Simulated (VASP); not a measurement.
# Pt2W (Immm) in VASP: a series of runs

Runs on Pt2W. Level: LDA. Tasks: single point.

All numbers are computed with VASP 6.6.1; they aren't measurements. Logs are shortened: lines on timing, memory, paths and dates and some standing lists are left out, and cuts for length are marked.

**1. The cell of the first run**

The structure is orthorhombic, space group Immm (No. 71). Conventional cell: a = 2.735 Å, b = 3.911 Å, c = 8.194 Å, α = 90.00°, β = 90.00°, γ = 90.00°. Pt (site symmetry mm2) has 7 Pt at 2.68 to 2.78 Å and 5 W at 2.74 to 2.76 Å within 3.5 Å. Within 3.6 Å of W (site symmetry mmm) lie 2 W at 2.74 Å and 10 Pt at 2.74 to 2.76 Å.

**2. Single point, LDA**

Contents of INCAR:

```
PREC = Accurate
ENCUT = 570
EDIFF = 1E-6
ISMEAR = -1
SIGMA = 0.05
LREAL = F
LASPH = T
NELM = 120
ALGO = Normal
ISIF = 2
LWAVE = F
LCHARG = F
NBANDS = 32
GGA_COMPAT = F
```

Contents of KPOINTS:

```
regular mesh
0
Gamma
  12 12 12
```

Contents of POSCAR:

```
Pt2W
1.0
   -1.3676292741      1.9554131791      4.0971307510
    1.3676292741     -1.9554131791      4.0971307510
    1.3676292741      1.9554131791     -4.0971307510
Pt W
2 1
Direct
    0.3367753000      0.3367753000      0.0000000000
    0.6632247000      0.6632247000      0.0000000000
    0.0000000000      0.0000000000      0.0000000000
```

Potentials or basis: VASP PAW LDA potentials, release 64 (Pt_sv_GW, W_sv).

Launch:

```bash
> cat potpaw_LDA.64/Pt_sv_GW/POTCAR potpaw_LDA.64/W_sv/POTCAR > POTCAR
> mpirun -np 1 vasp_std > vasp.out
```

OUTCAR:

```text
PREC = Accurate
   ENCUT = 570
   EDIFF = 1E-6
   ISMEAR = -1
   LREAL = F
   LASPH = T
   NELM = 120
   ISIF = 2

 ion  position               nearest neighbor table
   1  0.337  0.337  0.000-   2 2.68   3 2.74   3 2.74   3 2.74   3 2.74   3 2.76   2 2.78   2 2.78
                             2 2.78   2 2.78
   2  0.663  0.663  0.000-   1 2.68   3 2.74   3 2.74   3 2.74   3 2.74   3 2.76   1 2.78   1 2.78
                             1 2.78   1 2.78
   3  0.000  0.000  0.000-   2 2.74   2 2.74   2 2.74   1 2.74   2 2.74   1 2.74   1 2.74   1 2.74
                             1 2.76   2 2.76

  LATTYP: Found a body centered orthorhombic cell.
 ALAT       =     2.7352585482
 B/A-ratio  =     1.4297830678
 C/A-ratio  =     2.9957904738

  Lattice vectors:

 A1 = (  -1.3676292741,   1.9554131791,   4.0971307510)
 A2 = (   1.3676292741,  -1.9554131791,   4.0971307510)
 A3 = (   1.3676292741,   1.9554131791,  -4.0971307510)

Analysis of symmetry for initial positions (statically):
=====================================================================
 Subroutine PRICEL returns:
 Original cell was already a primitive cell.

 Routine SETGRP: Setting up the symmetry group for a
 body centered orthorhombic supercell.

 Subroutine GETGRP returns: Found  8 space group operations
 (whereof  8 operations were pure point group operations)
 out of a pool of  8 trial point group operations.

The static configuration has the point symmetry D_2h.

Analysis of symmetry for dynamics (positions and initial velocities):
=====================================================================
 Subroutine PRICEL returns:
 Original cell was already a primitive cell.

 Routine SETGRP: Setting up the symmetry group for a
 body centered orthorhombic supercell.

 Subroutine GETGRP returns: Found  8 space group operations
 (whereof  8 operations were pure point group operations)
 out of a pool of  8 trial point group operations.

The dynamic configuration has the point symmetry D_2h.

 Subroutine INISYM returns: Found  8 space group operations
 (whereof  8 operations are pure point group operations),
 and found     1 'primitive' translations

----------------------------------------------------------------------------------------

                                     Primitive cell

  volume of cell :      43.8275

  direct lattice vectors                    reciprocal lattice vectors
    -1.367629274  1.955413179  4.097130751     0.000000000  0.255700435  0.122036623
     1.367629274 -1.955413179  4.097130751     0.365596152  0.000000000  0.122036623
     1.367629274  1.955413179 -4.097130751     0.365596152  0.255700435  0.000000000

  length of vectors
     4.741363825  4.741363825  4.741363825     0.283329578  0.385426366  0.446142644

  position of ions in fractional coordinates (direct lattice)
     0.336775300  0.336775300  0.000000000
     0.663224700  0.663224700  0.000000000
     0.000000000  0.000000000  0.000000000

  ion indices of the primitive-cell ions
   primitive index   ion index
                 1           1
                 2           2
                 3           3

----------------------------------------------------------------------------------------

 KPOINTS: regular mesh

Automatic generation of k-mesh.
 Grid dimensions read from file:
 generate k-points for:   12   12   12

 Generating k-lattice:

  Cartesian coordinates                     Fractional coordinates (reciprocal lattice)
     0.000000000  0.021308370  0.010169719     0.083333333 -0.000000000  0.000000000
     0.030466346  0.000000000  0.010169719     0.000000000  0.083333333  0.000000000
     0.030466346  0.021308370  0.000000000     0.000000000 -0.000000000  0.083333333

  Length of vectors
     0.023610798  0.032118864  0.037178554

  Shift w.r.t. Gamma in fractional coordinates (k-lattice)
     0.000000000  0.000000000  0.000000000

 Subroutine IBZKPT returns following result:
 ===========================================

 Found    280 irreducible k-points:

 Following reciprocal coordinates:
            Coordinates               Weight
  0.000000  0.000000  0.000000      1.000000
  0.083333  0.000000  0.000000      4.000000
  0.166667 -0.000000  0.000000      4.000000
  0.250000  0.000000 -0.000000      4.000000
  0.333333 -0.000000  0.000000      4.000000
  0.416667  0.000000 -0.000000      4.000000
[... 16 lines left out ...]
  0.250000  0.166667 -0.000000      8.000000
  0.333333  0.166667 -0.000000      8.000000
 [... further k-points ...]
   k-points           NKPTS =    280   k-points in BZ     NKDIM =    280   number of bands    NBANDS=     32
   number of dos      NEDOS =    301   number of ions     NIONS =      3
   total plane-waves  NPLWV =  64000
   dimension x,y,z NGX =    40 NGY =   40 NGZ =   40
   dimension x,y,z NGXF=    80 NGYF=   80 NGZF=   80
   ions per type =               2   1
   NGX,Y,Z   is equivalent  to a cutoff of  14.03, 14.03, 14.03 a.u.
   NGXF,Y,Z  is equivalent  to a cutoff of  28.05, 28.05, 28.05 a.u.
 SYSTEM =  unknown system
   PREC   = accura    normal or accurate (medium, high low for compatibility)
   ISTART =      0    job   : 0-new  1-cont  2-samecut
   ICHARG =      2    charge: 1-file 2-atom 10-const
   ISPIN  =      1    spin polarized calculation?
   LNONCOLLINEAR =      F non collinear calculations
   LSORBIT =      F    spin-orbit coupling
   LASPH  =      T    aspherical Exc in radial PAW
   ENCUT  =  570.0 eV  41.89 Ry    6.47 a.u.   9.23  9.23  9.23*2*pi/ulx,y,z
   NELM   =    120;   NELMIN=  2; NELMDL= -5     # of ELM steps
   EDIFF  = 0.1E-05   stopping-criterion for ELM
   LREAL  =      F    real-space projection
   EDIFFG = 0.1E-04   stopping-criterion for IOM
   NSW    =      0    number of steps for IOM
   IBRION =     -1    ionic relax: 0-MD 1-quasi-New 2-CG
   NFREE  =      0    steps in history (QN), initial steepest desc. (CG)
   ISIF   =      2    stress and relaxation
   ISYM   =      2    0-nonsym 1-usesym 2-fastsym
   POTIM  = 0.5000    time-step for ionic-motion
   TEBEG  =    0.0;   TEEND  =   0.0 temperature during run
   PSTRESS=    0.0 pullay stress
   NELECT =      50.0000    total number of electrons
   NUPDOWN=      -1.0000    fix difference up-down
   EMIN   =  10.00;   EMAX   =-10.00  energy-range for DOS
   EFERMI =   0.00;   METHOD = LEGACY
   ISMEAR =    -1;   SIGMA  =   0.05  broadening in eV -4-tet -1-fermi 0-gaus
   EFERMI_NEDOS =   21; number of points for ismear=-14 and -15
   IALGO  =     38    algorithm
   IMIX   =      4    mixing-type and parameters
     AMIX     =   0.40;   BMIX     =  1.00
     AMIX_MAG =   1.60;   BMIX_MAG =  1.00
  volume/ion in A,a.u.               =      14.61        98.59
  Fermi-wavevector in a.u.,A,eV,Ry     =   1.710603  3.232571 39.812864  2.926163
  Thomas-Fermi vector in A             =   2.788872
   LORBIT       =      0    0 simple, 1 ext, 2 COOP (PROOUT), +10 PAW based schemes
   GGA     = CA    functional components
   LHFCALC =     F    Hartree Fock is set to
   AEXX    =    0.0000 exact exchange contribution
   IVDW    =     0    specifies the selected vdW correction
   LEPSILON=     F    determine dielectric tensor
   LRPA    =     F    only Hartree local field effects (RPA)
 non-spin polarized calculation
  energy-cutoff  :      570.00
  volume of cell :       43.83
 maximum number of plane-waves:      1377
 NGX is ok and might be reduce to    40
   NGX = 19   NGY = 19   NGZ = 19

 number of electron      50.0000000 magnetization

 Free energy of the ion-electron system (eV)
  ---------------------------------------------------
  ext. energy  EPLUGINS =         0.00000000
  ---------------------------------------------------
  free energy    TOTEN  =       -29.88583924 eV

  energy without entropy =      -29.87408055  energy(sigma->0) =      -29.87995989

 E-fermi :  11.9999     XC(G=0): -14.4935

 val. band max:       11.9992966211   @ k =  -0.3333   0.4167   0.0833
 cond. band min:      12.0005798257   @ k =   0.5000   0.1667   0.0833
 fundamental gap:      0.0012832046
 Fermi energy:        11.9999235519

 k-point     1 :       0.0000    0.0000    0.0000
  band No.  band energies     occupation
      1     -86.9510      2.00000
      2     -86.9192      2.00000
      3     -62.1739      2.00000
      4     -41.5503      2.00000
      5     -41.4851      2.00000
      6     -41.2864      2.00000
[... 24 lines left out ...]
     31      21.2762      0.00000
     32      21.6548      0.00000

 k-point     2 :       0.0833    0.0000    0.0000
  band No.  band energies     occupation
      1     -86.9505      2.00000
      2     -86.9197      2.00000
      3     -62.1739      2.00000
      4     -41.5506      2.00000
      5     -41.4851      2.00000
      6     -41.2874      2.00000
[... 24 lines left out ...]
     31      20.0350      0.00000
     32      20.8043      0.00000

 k-point     3 :       0.1667   -0.0000    0.0000
  band No.  band energies     occupation
      1     -86.9490      2.00000
      2     -86.9211      2.00000
      3     -62.1739      2.00000
      4     -41.5513      2.00000
      5     -41.4844      2.00000
      6     -41.2917      2.00000
[... 24 lines left out ...]
     31      18.8169      0.00000
     32      19.9879      0.00000

 k-point     4 :       0.2500    0.0000   -0.0000
  band No.  band energies     occupation
      1     -86.9469      2.00000
      2     -86.9234      2.00000
      3     -62.1740      2.00000
      4     -41.5532      2.00000
      5     -41.4803      2.00000
      6     -41.3004      2.00000
[... 24 lines left out ...]
     31      19.2299      0.00000
     32      20.3673      0.00000

 k-point     5 :       0.3333   -0.0000    0.0000
  band No.  band energies     occupation
      1     -86.9441      2.00000
      2     -86.9261      2.00000
      3     -62.1740      2.00000
      4     -41.5563      2.00000
      5     -41.4726      2.00000
      6     -41.3119      2.00000
[... 584 lines left out ...]
     31      20.2721      0.00000
     32      21.5012      0.00000

 k-point    22 :       0.1667    0.1667    0.0000
  band No.  band energies     occupation
      1     -86.9433      2.00000
      2     -86.9201      2.00000
      3     -62.1587      2.00000
      4     -41.5316      2.00000
      5     -41.4659      2.00000
      6     -41.3147      2.00000
[... 24 lines left out ...]
     31      20.0840      0.00000
     32      21.5879      0.00000

 k-point    23 :       0.2500    0.1667   -0.0000
  band No.  band energies     occupation
      1     -86.9410      2.00000
      2     -86.9223      2.00000
      3     -62.1587      2.00000
      4     -41.5328      2.00000
      5     -41.4615      2.00000
      6     -41.3274      2.00000
[... 24 lines left out ...]
     31      19.8231      0.00000
     32      22.4608      0.00000

 k-point    24 :       0.3333    0.1667   -0.0000
  band No.  band energies     occupation
      1     -86.9386      2.00000
      2     -86.9248      2.00000
      3     -62.1587      2.00000
      4     -41.5362      2.00000
      5     -41.4540      2.00000
      6     -41.3410      2.00000
[... 24 lines left out ...]
     31      19.7561      0.00000
     32      23.4266      0.00000

 [... further k-points ...]
[... 5 lines left out ...]
  --------------------------------------------------------------------------------------
  -------------------------------------------------------------------------------------
  Total        1.0073987      0.5916400      0.8087843      0.0000000      0.0000000      0.0000000
  in kB       36.8269057     21.6282489     29.5662701      0.0000000      0.0000000      0.0000000
  external PRESSURE =      29.3404749 kB  Pullay stress =       0.0000000 kB

 VOLUME and BASIS-vectors are now :
 -----------------------------------------------------------------------------
  energy-cutoff  :      570.00
  volume of cell :       43.83
      direct lattice vectors                 reciprocal lattice vectors
    -1.367629274  1.955413179  4.097130751     0.000000000  0.255700435  0.122036623
     1.367629274 -1.955413179  4.097130751     0.365596152  0.000000000  0.122036623
     1.367629274  1.955413179 -4.097130751     0.365596152  0.255700435  0.000000000

 POSITION                                       TOTAL-FORCE (eV/Angst)
 -----------------------------------------------------------------------------------
      0.00000      0.00000      2.75962        -0.000000     -0.000000     -0.079456
      0.00000      0.00000      5.43464         0.000000      0.000000      0.079456
      0.00000      0.00000      0.00000        -0.000000      0.000000     -0.000000
 -----------------------------------------------------------------------------------
    total drift:                                0.000000      0.000000     -0.000000

  FREE ENERGIE OF THE ION-ELECTRON SYSTEM (eV)
  ---------------------------------------------------
  free  energy   TOTEN  =       -29.8858392434 eV

  energy  without entropy=      -29.8740805461  energy(sigma->0) =      -29.87995989
```

It took 11 min on 1 thread of Intel Xeon Platinum 8259CL at 2.50GHz (Skylake/Cascade Lake), shared host; peak memory 0.53 GiB.

Results:

```yaml
Free_energy: -29.8858 eV
Pressure: 2.9 GPa
Largest_force: 0.079 eV/Å
Band_gap_on_the_k_mesh: zero (bands 25 and 26 overlap by 2.42 eV)
```

Forces on the atoms (eV/Å):
```
Pt   0.000  0.000 -0.079
Pt   0.000  0.000  0.079
W    0.000  0.000  0.000
```

Levels at points of the mesh, in eV from the Fermi level:
```csv
k point,band 23,band 24,band 25,band 26,band 27,band 28
"(0.00, 0.00, 0.00)",-2.31,-2.26,-1.37,-0.86,1.49,2.65
"(0.50, 0.00, 0.00)",-2.34,-1.71,-1.14,-0.59,0.93,1.70
"(0.00, 0.50, 0.00)",0.13,0.48,0.80,1.66,1.76,2.04
"(0.50, 0.50, 0.00)",-0.68,-0.62,-0.49,0.66,1.29,3.30
"(0.50, 0.50, 0.50)",-2.18,-1.95,-1.02,1.64,1.90,1.95
```

Caveat: spin-orbit coupling is left out, which moves the levels of the heavy elements.

**3. Single point, LDA**

This run uses another cell than the first one, of 15.22 Å³/atom.

Contents of INCAR:

```
  ALGO = Normal
  EDIFF = 1E-6
  ENCUT = 570
  GGA = CA
  GGA_COMPAT = F
  ISIF = 2
  ISMEAR = -1
  LASPH = T
  LCHARG = F
  LREAL = F
  LWAVE = F
  NBANDS = 32
  NELM = 120
  PREC = Accurate
  SIGMA = 0.05
```

Contents of KPOINTS:

```
k-points
0
Gamma
  12 12 12
```

Contents of POSCAR:

```
Pt2W
1.0
   -1.3863662500      1.9822029900      4.1532628050
    1.3863662500     -1.9822029900      4.1532628050
    1.3863662500      1.9822029900     -4.1532628050
Pt W
2 1
Direct
    0.3367753000      0.3367753000      0.0000000000
    0.6632247000      0.6632247000      0.0000000000
    0.0000000000      0.0000000000      0.0000000000
```

Potentials or basis: VASP PAW LDA potentials, release 64 (Pt_sv_GW, W_sv).

Launch:

```bash
> cat potpaw_LDA.64/Pt_sv_GW/POTCAR potpaw_LDA.64/W_sv/POTCAR > POTCAR
> mpirun -np 1 vasp_std > vasp.out
```

OUTCAR:

```text
EDIFF = 1E-6
   ENCUT = 570
   GGA = CA
   ISIF = 2
   ISMEAR = -1
   LASPH = T
   LREAL = F
   NELM = 120
   PREC = Accurate

 ion  position               nearest neighbor table
   1  0.337  0.337  0.000-   2 2.71   3 2.77   3 2.77   3 2.77   3 2.77   3 2.80   2 2.82   2 2.82
                             2 2.82   2 2.82
   2  0.663  0.663  0.000-   1 2.71   3 2.77   3 2.77   3 2.77   3 2.77   3 2.80   1 2.82   1 2.82
                             1 2.82   1 2.82
   3  0.000  0.000  0.000-   2 2.77   2 2.77   1 2.77   1 2.77   2 2.77   2 2.77   1 2.77   1 2.77
                             1 2.80   2 2.80
[... 1033 lines left out ...]
     32      22.3330      0.00000

 [... further k-points ...]
[... 5 lines left out ...]
  --------------------------------------------------------------------------------------
  -------------------------------------------------------------------------------------
  Total       -2.6531284     -3.1662242     -2.9596072      0.0000000      0.0000000      0.0000000
  in kB      -93.1093612   -111.1160339   -103.8649802      0.0000000      0.0000000      0.0000000
  external PRESSURE =    -102.6967918 kB  Pullay stress =       0.0000000 kB

 VOLUME and BASIS-vectors are now :
 -----------------------------------------------------------------------------
  energy-cutoff  :      570.00
  volume of cell :       45.65
      direct lattice vectors                 reciprocal lattice vectors
    -1.386366250  1.982202990  4.153262805     0.000000000  0.252244600  0.120387277
     1.386366250 -1.982202990  4.153262805     0.360655058  0.000000000  0.120387277
     1.386366250  1.982202990 -4.153262805     0.360655058  0.252244600  0.000000000

 POSITION                                       TOTAL-FORCE (eV/Angst)
 -----------------------------------------------------------------------------------
      0.00000      0.00000      2.79743        -0.000000      0.000000      0.019197
      0.00000      0.00000      5.50909        -0.000000     -0.000000     -0.019197
      0.00000      0.00000      0.00000         0.000000     -0.000000     -0.000000
 -----------------------------------------------------------------------------------
    total drift:                                0.000000      0.000000     -0.000000

  FREE ENERGIE OF THE ION-ELECTRON SYSTEM (eV)
  ---------------------------------------------------
  free  energy   TOTEN  =       -29.8547943754 eV

  energy  without entropy=      -29.8422192252  energy(sigma->0) =      -29.84850680
```

Run time: 13 min. Hardware: 1 thread of Intel Xeon Platinum 8488C (Sapphire Rapids), shared host; peak memory 0.54 GiB.

Results:

- Free energy: -29.8548 eV
- Pressure: -10.3 GPa
- Largest force: 0.019 eV/Å
- Band gap on the k mesh: zero (bands 25 and 26 overlap by 2.28 eV)

Forces on the atoms (eV/Å):
```
Pt   0.000  0.000  0.019
Pt   0.000  0.000 -0.019
W    0.000  0.000  0.000
```

Stress tensor (GPa, compression positive):
```
 -9.31   0.00   0.00
  0.00 -11.11   0.00
  0.00   0.00 -10.39
```

Caveat: the cell stands under tension; spin-orbit coupling is left out, which moves the levels of the heavy elements.
